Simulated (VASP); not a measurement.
# Vibrations of K2TiF6 at several levels of theory, part 4 of 4

How much do the zone-centre frequencies of K2TiF6 depend on the functional? The starting structure is a measured crystal structure from the Crystallography Open Database.

VASP 6.6.1.

Results so far: LDA A1g (3) 614.9 cm⁻¹; LDA at the measured cell A1g (3) 593.4 cm⁻¹; PBEsol A1g (3) 590.8 cm⁻¹; PBE A1g (3) 572.0 cm⁻¹; PBEsol + D3(BJ) A1g (3) 600.2 cm⁻¹.

## 7. Modes with r2SCAN

Level of this step: r2SCAN; plane waves and PAW (Ti_sv, K_sv, F) (VASP).

r2SCAN adds the kinetic-energy density, costs more than a GGA and is run with LASPH. The cell comes from a relaxation at this level, not shown (129.02 Å³).

INCAR reads:

```
SYSTEM = K2TiF6
PREC = Accurate
ENCUT = 520
EDIFF = 1E-08
NELM = 100
ISMEAR = 0
SIGMA = 0.03
LREAL = .FALSE.
ALGO = Normal
METAGGA = R2SCAN
LASPH = .TRUE.
NBANDS = 45
LORBIT = 11
LWAVE = .FALSE.
LCHARG = .FALSE.
KPAR = 16
IBRION = 6
NFREE = 2
POTIM = 0.015
NSW = 1
ISIF = 2
```

POSCAR reads:

```
K2TiF6
1.0
    5.6985978631      0.0000000000      0.0000000000
   -2.8492989315      4.9351305154      0.0000000000
    0.0000000000      0.0000000000      4.5877949666
Ti K F
1 2 6
Direct
    0.0000000000      0.0000000000      0.0000000000
    0.6666666667      0.3333333333      0.2998375068
    0.3333333333      0.6666666667      0.7001624932
    0.8417836925      0.6835673850      0.7723620621
    0.3164326150      0.1582163075      0.7723620621
    0.8417836925      0.1582163075      0.7723620621
    0.6835673850      0.8417836925      0.2276379379
    0.1582163075      0.3164326150      0.2276379379
    0.1582163075      0.8417836925      0.2276379379
```

KPOINTS reads:

```
Automatic mesh
0
Gamma
6 6 6
0 0 0
```

PAW data sets: Ti_sv, K_sv and F (PBE family, release 64).

On the command line:

```bash
mpirun -np 16 vasp_std
```

What it wrote:

```text
[banner, memory and clock lines left out]
running   16 mpi-ranks, on    1 nodes
[...]
[... a notice as in an earlier step ...]

 [... a notice as in an earlier step ...]

 LDA part: xc-table for (None), standard interpolation
 POSCAR, INCAR and KPOINTS ok, starting setup
[...]
entering main loop
       N       E                     dE             d eps       ncg     rms          rms(c)
DAV:   1     0.792247160443E+03    0.79225E+03   -0.38958E+04  3060   0.168E+03
DAV:   2    -0.249303672659E+02   -0.81718E+03   -0.79442E+03  3807   0.493E+02
DAV:   3    -0.102628993235E+03   -0.77699E+02   -0.77404E+02  3735   0.159E+02
DAV:   4    -0.106448166310E+03   -0.38192E+01   -0.38063E+01  4824   0.311E+01
[...]
DAV:  17    -0.752761943685E+02    0.12071E-06   -0.35227E-07  3960   0.363E-03    0.193E-03
DAV:  18    -0.752761942929E+02    0.75574E-07   -0.44371E-08  3264   0.202E-03    0.170E-04
DAV:  19    -0.752761942933E+02   -0.38744E-09   -0.10248E-08  2083   0.680E-04
   1 F= -.75276194E+02 E0= -.75276194E+02  d E =-.280496E-20
[... from here on, the cycles between the ionic steps are left out ...]
   2 F= -.75272594E+02 E0= -.75272594E+02  d E =-.140248E-18
   3 F= -.75272594E+02 E0= -.75272594E+02  d E =-.140126E-18
   4 F= -.75273288E+02 E0= -.75273288E+02  d E =-.581395E-19
   5 F= -.75273288E+02 E0= -.75273288E+02  d E =-.582292E-19
   6 F= -.75275948E+02 E0= -.75275948E+02  d E =-.340243E-20
   7 F= -.75275948E+02 E0= -.75275948E+02  d E =-.338785E-20
   8 F= -.75276013E+02 E0= -.75276013E+02  d E =-.145632E-21
   9 F= -.75276043E+02 E0= -.75276043E+02  d E =-.453895E-19
  10 F= -.75275867E+02 E0= -.75275867E+02  d E =-.340651E-20
  11 F= -.75275866E+02 E0= -.75275866E+02  d E =-.341131E-20
  12 F= -.75274881E+02 E0= -.75274881E+02  d E =-.306015E-20
  13 F= -.75274883E+02 E0= -.75274883E+02  d E =-.105503E-19
  14 F= -.75275347E+02 E0= -.75275347E+02  d E =-.242643E-19
  15 F= -.75275342E+02 E0= -.75275342E+02  d E =-.863082E-21
 Finite differences progress:
  Degree of freedom:   7/  7
  Displacement:        2/  2
  Total:              14/ 14
```

Elapsed: 10 min, on 16 MPI ranks of Intel Xeon 6975P-C (Granite Rapids), shared host; peak memory 16 GiB; 2.8 h of CPU time.

From OUTCAR (step 7):

```text
  Total       -0.0570263     -0.1493965     -0.1535966     -0.0000000     -0.1396225     -0.0000000
  in kB       -0.7081331     -1.8551551     -1.9073110     -0.0000000     -1.7337859     -0.0000000
  external PRESSURE =      -1.4901998 kB  Pullay stress =       0.0000000 kB

 POSITION                                       TOTAL-FORCE (eV/Angst)
 -----------------------------------------------------------------------------------
      0.00000      0.00000      0.00000        -0.000000     -0.071432     -0.060957
      2.84930      1.64504      1.37559         0.000000      0.000038     -0.002612
     -0.00000      3.29009      3.21220        -0.000000     -0.000054     -0.000113
      2.84930      3.37349      3.52844         0.000000      0.096603      0.112234
      1.35242      0.78082      3.54344        -0.004512     -0.000955      0.007448
      4.34618      0.78082      3.54344         0.004512     -0.000955      0.007448
      1.49688      4.15431      1.04436         0.013957     -0.004667     -0.025230
      0.00000      1.56164      1.04436        -0.000000     -0.013910     -0.012989
     -1.49688      4.15431      1.04436        -0.013957     -0.004667     -0.025230
 -----------------------------------------------------------------------------------
    total drift:                                0.000000      0.000086     -0.001543

  FREE ENERGIE OF THE ION-ELECTRON SYSTEM (eV)
  ---------------------------------------------------
  free  energy   TOTEN  =       -75.2753419647 eV

  energy  without entropy=      -75.2753419647  energy(sigma->0) =      -75.27534196

[... 1 part as in an earlier step ...]

[... 2 further parts left out ...]
[key lines of the parts left out:]
E-fermi :  -2.5583
```

With r2SCAN the modes are at the top A1g (3) 603.7, Eu (4) 581.4 cm⁻¹, at the bottom Eg (1) 83.7, A2g 62.8 cm⁻¹, with 12 more of the listed ones between; the largest shift is -17.8 cm⁻¹, in A2u (1), from LDA.

## 8. All runs side by side

```csv
run,A1g (3),Eu (4),A2u (3),Eg (4),A2u (1),A1g (1),Eg (1),A2g,"imaginary modes, each partner counted",core minutes
LDA,614.9,594.9,579.2,482.4,127.7,123.6,91.8,63.2,0,61.9
LDA at the measured cell,593.4,573.7,560.7,461.3,67.6,80.0,60.8,-29.1,1,68.8
PBEsol,590.8,566.7,553.2,457.5,90.4,96.1,76.5,44.5,0,62.7
PBE,572.0,545.5,533.6,438.9,74.2,85.8,68.1,27.8,0,72.8
PBEsol + D3(BJ),600.2,575.8,562.0,466.6,113.2,112.7,83.3,52.2,0,60.3
r2SCAN,603.7,581.4,566.1,469.3,109.9,110.2,83.7,62.8,0,167.0
```

Modes are in cm⁻¹, degenerate ones as one, matched between runs by symmetry and order. A number in brackets counts the listed modes of one symmetry from the lowest. The symmetry labels come from an automatic analysis and can be wrong where levels nearly coincide. Between the highest four and the lowest four, 8 more are left out. Core minutes are wall time times ranks of the run shown, on a shared host.

## 9. What came out

```yaml
a1g_3_lda: 614.9 cm⁻¹
a2g_lda: 63.2 cm⁻¹
a1g_3_lda_at_the_measured_cell: 593.4 cm⁻¹
a2g_lda_at_the_measured_cell: -29.1 cm⁻¹
a1g_3_pbesol: 590.8 cm⁻¹
a2g_pbesol: 44.5 cm⁻¹
a1g_3_pbe: 572.0 cm⁻¹
a2g_pbe: 27.8 cm⁻¹
a1g_3_pbesol_d3_bj: 600.2 cm⁻¹
a2g_pbesol_d3_bj: 52.2 cm⁻¹
a1g_3_r2scan: 603.7 cm⁻¹
a2g_r2scan: 62.8 cm⁻¹
```

**Reading.** On the cells relaxed at each level, the A1g (3) mode of K2TiF6, the highest of the listed ones in the run with LDA, lies between 572 cm⁻¹ (PBE) and 615 cm⁻¹ (LDA). On the cells relaxed at each level, the A2g mode of K2TiF6, the lowest of the listed ones in the run with LDA, lies between 27.8 cm⁻¹ (PBE) and 63.2 cm⁻¹ (LDA). Taking the measured cell, +11.2 % in volume, instead of the one relaxed with LDA turns A2g from 63 to -29 cm⁻¹, negative numbers standing for imaginary modes. The edges differ by a +3.0 %, b +3.0 % and c +4.9 %. Imaginary modes appear with LDA at the measured cell; there the symmetric structure may be unstable, or the settings too coarse. The frequencies are harmonic, and the splitting of polar modes by their long-range field is left out. Further runs on this material are not shown.

[Lines on the potential files, build, host, timing and source positions are cut from VASP's logs without a mark.]

[Logs are printed without paths, hosts, clocks, repeated set-up lines and the standing remarks that a program may print on its own settings, such as how far it seeks lower states.]

[Hosts, paths, dates, database ids (printed as entryN), source tags and the programs' standing remarks are cut or masked in the printed files.]
